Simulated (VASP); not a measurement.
# TiW (Cmmm) in VASP: single point with r2SCAN

Aim: the single point of TiW with r2SCAN.

All numbers are computed with VASP 6.6.1; they aren't measurements. Logs are shortened: lines on timing, memory, paths and dates and some standing lists are left out, and cuts for length are marked.

### 1 The cell of the first run

The structure is orthorhombic, space group Cmmm (No. 65). Conventional cell: a = 3.187 Å, b = 4.509 Å, c = 4.468 Å, α = 90.00°, β = 90.00°, γ = 90.00°. Ti (site symmetry mmm) has 8 W at 2.74 to 3.17 Å and 6 Ti at 2.76 to 3.19 Å within 3.6 Å. W (site symmetry mmm) has 8 Ti at 2.74 to 3.17 Å and 6 W at 2.76 to 3.19 Å within 3.6 Å.

### 2 Single point, r2SCAN, non-collinear spin, zero start, spin-orbit coupling

File POSCAR:

```
TiW
1.0
    1.5937255717     -2.2546348362      0.0000000000
    1.5937255717      2.2546348362      0.0000000000
    0.0000000000      0.0000000000      4.4681177881
Ti W
1 1
Direct
    0.0000000000      0.0000000000      0.0000000000
    0.5000000000      0.5000000000      0.5000000000
```

File INCAR.step1:

```
PREC = Accurate
ENCUT = 520
ISMEAR = 0
SIGMA = 0.05
LREAL = False
LASPH = True
NELM = 150
MAGMOM = 0 0 0 0 0 0
LSORBIT = True
GGA_COMPAT = False
LMAXMIX = 4
NBANDS = 38
GGA = PE
ALGO = Normal
EDIFF = 1E-4
LWAVE = True
LCHARG = False
```

File INCAR.step2:

```
PREC = Accurate
ENCUT = 520
EDIFF = 1E-7
ISMEAR = 0
SIGMA = 0.05
LREAL = False
LASPH = True
NELM = 150
ALGO = Normal
ISIF = 2
LWAVE = False
LCHARG = True
MAGMOM = 0 0 0 0 0 0
LORBIT = 11
LSORBIT = True
GGA_COMPAT = False
LORBMOM = True
LMAXMIX = 4
METAGGA = R2SCAN
LMIXTAU = True
LVHAR = True
NBANDS = 38
ISTART = 1
```

File KPOINTS:

```
regular mesh
0
Gamma
  8 8 4
```

Potentials or basis: VASP PAW PBE potentials, release 64 (Ti_sv, W_sv).

Command:

```console
$ cat potpaw_PBE.64/Ti_sv/POTCAR potpaw_PBE.64/W_sv/POTCAR > POTCAR
$ cp INCAR.step1 INCAR
$ mpirun -np 1 vasp_ncl > vasp.out
$ cp INCAR.step2 INCAR
$ mpirun -np 1 vasp_ncl > vasp.out
```

OUTCAR:

```text
PREC = Accurate
   ENCUT = 520
   EDIFF = 1E-7
   ISMEAR = 0
   LREAL = False
   LASPH = True
   NELM = 150
   ISIF = 2
   LORBIT = 11
   LSORBIT = True
   METAGGA = R2SCAN
   ISTART = 1

 ion  position               nearest neighbor table
   1  0.000  0.000  0.000-   2 2.74   2 2.74   2 2.74   2 2.74   2 3.17   2 3.17   2 3.17   2 3.17

   2  0.500  0.500  0.500-   1 2.74   1 2.74   1 2.74   1 2.74   1 3.17   1 3.17   1 3.17   1 3.17

  LATTYP: Found a base centered orthorhombic cell.
 ALAT       =     3.1874511434
 B/A-ratio  =     1.4146945222
 C/A-ratio  =     1.4017839293

  Lattice vectors:

 A1 = (   1.5937255717,  -2.2546348362,   0.0000000000)
 A2 = (   1.5937255717,   2.2546348362,   0.0000000000)
 A3 = (   0.0000000000,   0.0000000000,   4.4681177881)

Analysis of symmetry for initial positions (statically):
=====================================================================
 Subroutine PRICEL returns:
 Original cell was already a primitive cell.

 Routine SETGRP: Setting up the symmetry group for a
 base centered orthorhombic supercell.

 Subroutine GETGRP returns: Found  8 space group operations
 (whereof  8 operations were pure point group operations)
 out of a pool of  8 trial point group operations.

The static configuration has the point symmetry D_2h.

Analysis of symmetry for dynamics (positions and initial velocities):
=====================================================================
 Subroutine PRICEL returns:
 Original cell was already a primitive cell.

 Routine SETGRP: Setting up the symmetry group for a
 base centered orthorhombic supercell.

 Subroutine GETGRP returns: Found  8 space group operations
 (whereof  8 operations were pure point group operations)
 out of a pool of  8 trial point group operations.

The dynamic configuration has the point symmetry D_2h.

Analysis of structural, dynamic, and magnetic symmetry:
=====================================================================
 Subroutine PRICEL returns:
 Original cell was already a primitive cell.

 Routine SETGRP: Setting up the symmetry group for a
 base centered orthorhombic supercell.

 Subroutine GETGRP returns: Found  8 space group operations
 (whereof  8 operations were pure point group operations)
 out of a pool of  8 trial point group operations.

The overall configuration has the point symmetry D_2h.

 Subroutine INISYM returns: Found  8 space group operations
 (whereof  8 operations are pure point group operations),
 and found     1 'primitive' translations

----------------------------------------------------------------------------------------

                                     Primitive cell

  volume of cell :      32.1103

  direct lattice vectors                    reciprocal lattice vectors
     1.593725572 -2.254634836  0.000000000     0.313730299 -0.221765402  0.000000000
     1.593725572  2.254634836  0.000000000     0.313730299  0.221765402  0.000000000
     0.000000000  0.000000000  4.468117788     0.000000000  0.000000000  0.223807887

  length of vectors
     2.761039558  2.761039558  4.468117788     0.384196036  0.384196036  0.223807887

  position of ions in fractional coordinates (direct lattice)
     0.000000000  0.000000000  0.000000000
     0.500000000  0.500000000  0.500000000

  ion indices of the primitive-cell ions
   primitive index   ion index
                 1           1
                 2           2

----------------------------------------------------------------------------------------

 KPOINTS: regular mesh

Automatic generation of k-mesh.
 Grid dimensions read from file:
 generate k-points for:    8    8    4

 Generating k-lattice:

  Cartesian coordinates                     Fractional coordinates (reciprocal lattice)
     0.039216287 -0.027720675  0.000000000     0.125000000  0.000000000  0.000000000
     0.039216287  0.027720675  0.000000000     0.000000000  0.125000000  0.000000000
     0.000000000  0.000000000  0.055951972     0.000000000  0.000000000  0.250000000

  Length of vectors
     0.048024504  0.048024504  0.055951972

  Shift w.r.t. Gamma in fractional coordinates (k-lattice)
     0.000000000  0.000000000  0.000000000

 Subroutine IBZKPT returns following result:
 ===========================================

 Found     63 irreducible k-points:
[... 46 lines left out ...]
   EDIFF  = 0.1E-06   stopping-criterion for ELM
   LREAL  =      F    real-space projection
   EDIFFG = 0.1E-05   stopping-criterion for IOM
   NSW    =      0    number of steps for IOM
   IBRION =     -1    ionic relax: 0-MD 1-quasi-New 2-CG
   NFREE  =      0    steps in history (QN), initial steepest desc. (CG)
   ISIF   =      2    stress and relaxation
   ISYM   =      2    0-nonsym 1-usesym 2-fastsym
   POTIM  = 0.5000    time-step for ionic-motion
   TEBEG  =    0.0;   TEEND  =   0.0 temperature during run
   PSTRESS=    0.0 pullay stress
   NELECT =      26.0000    total number of electrons
   NUPDOWN=      -1.0000    fix difference up-down
   EMIN   =  10.00;   EMAX   =-10.00  energy-range for DOS
   EFERMI =   0.00;   METHOD = LEGACY
   ISMEAR =     0;   SIGMA  =   0.05  broadening in eV -4-tet -1-fermi 0-gaus
   EFERMI_NEDOS =   21; number of points for ismear=-14 and -15
   IALGO  =     38    algorithm
   IMIX   =      4    mixing-type and parameters
     AMIX     =   0.40;   BMIX     =  1.00
     AMIX_MAG =   1.60;   BMIX_MAG =  1.00
  volume/ion in A,a.u.               =      16.06       108.35
  Fermi-wavevector in a.u.,A,eV,Ry     =   1.525871  2.883478 31.678205  2.328282
  Thomas-Fermi vector in A             =   2.633982
   LORBIT       =     11    0 simple, 1 ext, 2 COOP (PROOUT), +10 PAW based schemes
   METAGGA = R2SCAN    functional components
   LHFCALC =     F    Hartree Fock is set to
   AEXX    =    0.0000 exact exchange contribution
   IVDW    =     0    specifies the selected vdW correction
   LEPSILON=     F    determine dielectric tensor
   LRPA    =     F    only Hartree local field effects (RPA)
 Gauss-broadening in eV      SIGMA  =   0.05
  energy-cutoff  :      520.00
  volume of cell :       32.11
 maximum number of plane-waves:      1756
 NGX is ok and might be reduce to    24
   NGX = 11   NGY = 11   NGZ = 17

 number of electron      25.9999999 magnetization       0.0000000      0.0000000      0.0000000

 number of electron      25.9999999 magnetization       0.0000000     -0.0000000      0.0000000

 number of electron      25.9999999 magnetization      -0.0000000     -0.0000000     -0.0000000

 Free energy of the ion-electron system (eV)
  ---------------------------------------------------
  ext. energy  EPLUGINS =         0.00000000
  ---------------------------------------------------
  free energy    TOTEN  =       -65.11059935 eV

  energy without entropy =      -65.10565346  energy(sigma->0) =      -65.10812641

 E-fermi :   9.6285     XC(G=0): -13.8610

 val. band max:        9.6218402919   @ k =   0.1250   0.0000   0.0000
 cond. band min:       9.6355478584   @ k =   0.3750   0.0000   0.5000
 fundamental gap:      0.0137075665
 Fermi energy:         9.6285455289

 k-point     1 :       0.0000    0.0000    0.0000
  band No.  band energies     occupation
      1     -65.6202      1.00000
      2     -65.6202      1.00000
      3     -49.0786      1.00000
      4     -49.0786      1.00000
      5     -34.9009      1.00000
      6     -34.9009      1.00000
[... 973 lines left out ...]
     37      13.5439      0.00000
     38      13.5439      0.00000

 [... further k-points ...]
[... 5 lines left out ...]
  --------------------------------------------------------------------------------------
  -------------------------------------------------------------------------------------
  Total       -0.1953137      0.3561634      0.0633433     -0.0000000      0.0000000      0.0000000
  in kB       -9.7453855     17.7711507      3.1605789     -0.0000000      0.0000000      0.0000000
  external PRESSURE =       3.7287814 kB  Pullay stress =       0.0000000 kB

 VOLUME and BASIS-vectors are now :
 -----------------------------------------------------------------------------
  energy-cutoff  :      520.00
  volume of cell :       32.11
      direct lattice vectors                 reciprocal lattice vectors
     1.593725572 -2.254634836  0.000000000     0.313730299 -0.221765402  0.000000000
     1.593725572  2.254634836  0.000000000     0.313730299  0.221765402  0.000000000
     0.000000000  0.000000000  4.468117788     0.000000000  0.000000000  0.223807887

 POSITION                                       TOTAL-FORCE (eV/Angst)
 -----------------------------------------------------------------------------------
      0.00000      0.00000      0.00000         0.000000      0.000000      0.000000
      1.59373      0.00000      2.23406         0.000000      0.000000      0.000000
 -----------------------------------------------------------------------------------
    total drift:                               -0.000000     -0.000000     -0.000000

  FREE ENERGIE OF THE ION-ELECTRON SYSTEM (eV)
  ---------------------------------------------------
  free  energy   TOTEN  =       -65.1105993502 eV

  energy  without entropy=      -65.1056534611  energy(sigma->0) =      -65.10812641

 orbital moment (x)

 # of ion     p       d       tot
 ----------------------------------------
  1         0.000   0.000   0.000
  2         0.000   0.000   0.000
 ----------------------------------------
            0.000   0.000   0.000

 orbital moment (y)

 # of ion     p       d       tot
 ----------------------------------------
  1         0.000   0.000   0.000
  2         0.000   0.000   0.000
 ----------------------------------------
            0.000   0.000   0.000

 orbital moment (z)

 # of ion     p       d       tot
 ----------------------------------------
  1         0.000   0.000   0.000
  2         0.000   0.000   0.000
 ----------------------------------------
            0.000   0.000   0.000

 Spin-Orbit-Coupling matrix elements

 Ion:    1  E_soc:     -0.0099258
 l=   1
     0.0000000    -0.0014762    -0.0016538
    -0.0014762     0.0000000    -0.0012900
    -0.0016538    -0.0012900     0.0000000
 l=   2
     0.0000000    -0.0000474     0.0000000    -0.0000113    -0.0000138
    -0.0000474     0.0000000    -0.0000738    -0.0000431    -0.0000709
     0.0000000    -0.0000738     0.0000000    -0.0002095     0.0000000
    -0.0000113    -0.0000431    -0.0002095     0.0000000    -0.0000731
    -0.0000138    -0.0000709     0.0000000    -0.0000731     0.0000000
 l=   3
     0.0000000     0.0000000     0.0000000     0.0000000     0.0000000     0.0000000     0.0000000
     0.0000000     0.0000000     0.0000000     0.0000000     0.0000000     0.0000000     0.0000000
     0.0000000     0.0000000     0.0000000     0.0000000     0.0000000     0.0000000     0.0000000
     0.0000000     0.0000000     0.0000000     0.0000000     0.0000000     0.0000000     0.0000000
     0.0000000     0.0000000     0.0000000     0.0000000     0.0000000     0.0000000     0.0000000
     0.0000000     0.0000000     0.0000000     0.0000000     0.0000000     0.0000000     0.0000000
     0.0000000     0.0000000     0.0000000     0.0000000     0.0000000     0.0000000     0.0000000

 Ion:    2  E_soc:     -1.6076016
 l=   1
     0.0000000    -0.2300921    -0.2228935
    -0.2300921     0.0000000    -0.2343141
    -0.2228935    -0.2343141     0.0000000
 l=   2
     0.0000000    -0.0073190     0.0000000    -0.0100118    -0.0349072
    -0.0073190     0.0000000    -0.0220139    -0.0069891    -0.0061721
     0.0000000    -0.0220139     0.0000000    -0.0244744     0.0000000
    -0.0100118    -0.0069891    -0.0244744     0.0000000    -0.0046135
    -0.0349072    -0.0061721     0.0000000    -0.0046135     0.0000000
 l=   3
     0.0000000     0.0000000     0.0000000     0.0000000     0.0000000     0.0000000     0.0000000
     0.0000000     0.0000000     0.0000000     0.0000000     0.0000000     0.0000000     0.0000000
     0.0000000     0.0000000     0.0000000     0.0000000     0.0000000     0.0000000     0.0000000
     0.0000000     0.0000000     0.0000000     0.0000000     0.0000000     0.0000000     0.0000000
     0.0000000     0.0000000     0.0000000     0.0000000     0.0000000     0.0000000     0.0000000
     0.0000000     0.0000000     0.0000000     0.0000000     0.0000000     0.0000000     0.0000000
     0.0000000     0.0000000     0.0000000     0.0000000     0.0000000     0.0000000     0.0000000

 total charge

# of ion       s       p       d       tot
------------------------------------------
    1        2.241   6.179   1.901  10.321
    2        2.411   6.283   3.362  12.056
--------------------------------------------------
tot          4.652  12.463   5.263  22.378

 magnetization (x)

# of ion       s       p       d       tot
------------------------------------------
    1        0.000   0.000   0.000   0.000
    2        0.000   0.000   0.000   0.000
--------------------------------------------------
tot          0.000   0.000   0.000   0.000

 magnetization (y)

# of ion       s       p       d       tot
------------------------------------------
    1        0.000   0.000   0.000   0.000
    2        0.000   0.000   0.000   0.000
--------------------------------------------------
tot          0.000   0.000   0.000   0.000

 magnetization (z)

# of ion       s       p       d       tot
------------------------------------------
    1        0.000   0.000   0.000   0.000
    2        0.000   0.000   0.000   0.000
--------------------------------------------------
tot          0.000   0.000   0.000   0.000
```

Wall time 26 min (1 thread of Oxide Virtual Turin-like, shared host); peak memory 0.31 GiB.

What came out:

- Free energy: -65.1106 eV
- Pressure: 0.4 GPa
- Net moment: 0.00 μB per cell
- Valence electrons inside the program's atomic spheres: Ti 10.32; W 12.06

Moments on the atoms (μB; x, y, z):
```
Ti  0.00 0.00 0.00
W   0.00 0.00 0.00
```

Caveat: the PAW data sets were made with another functional, which shifts forces and pressure a little.
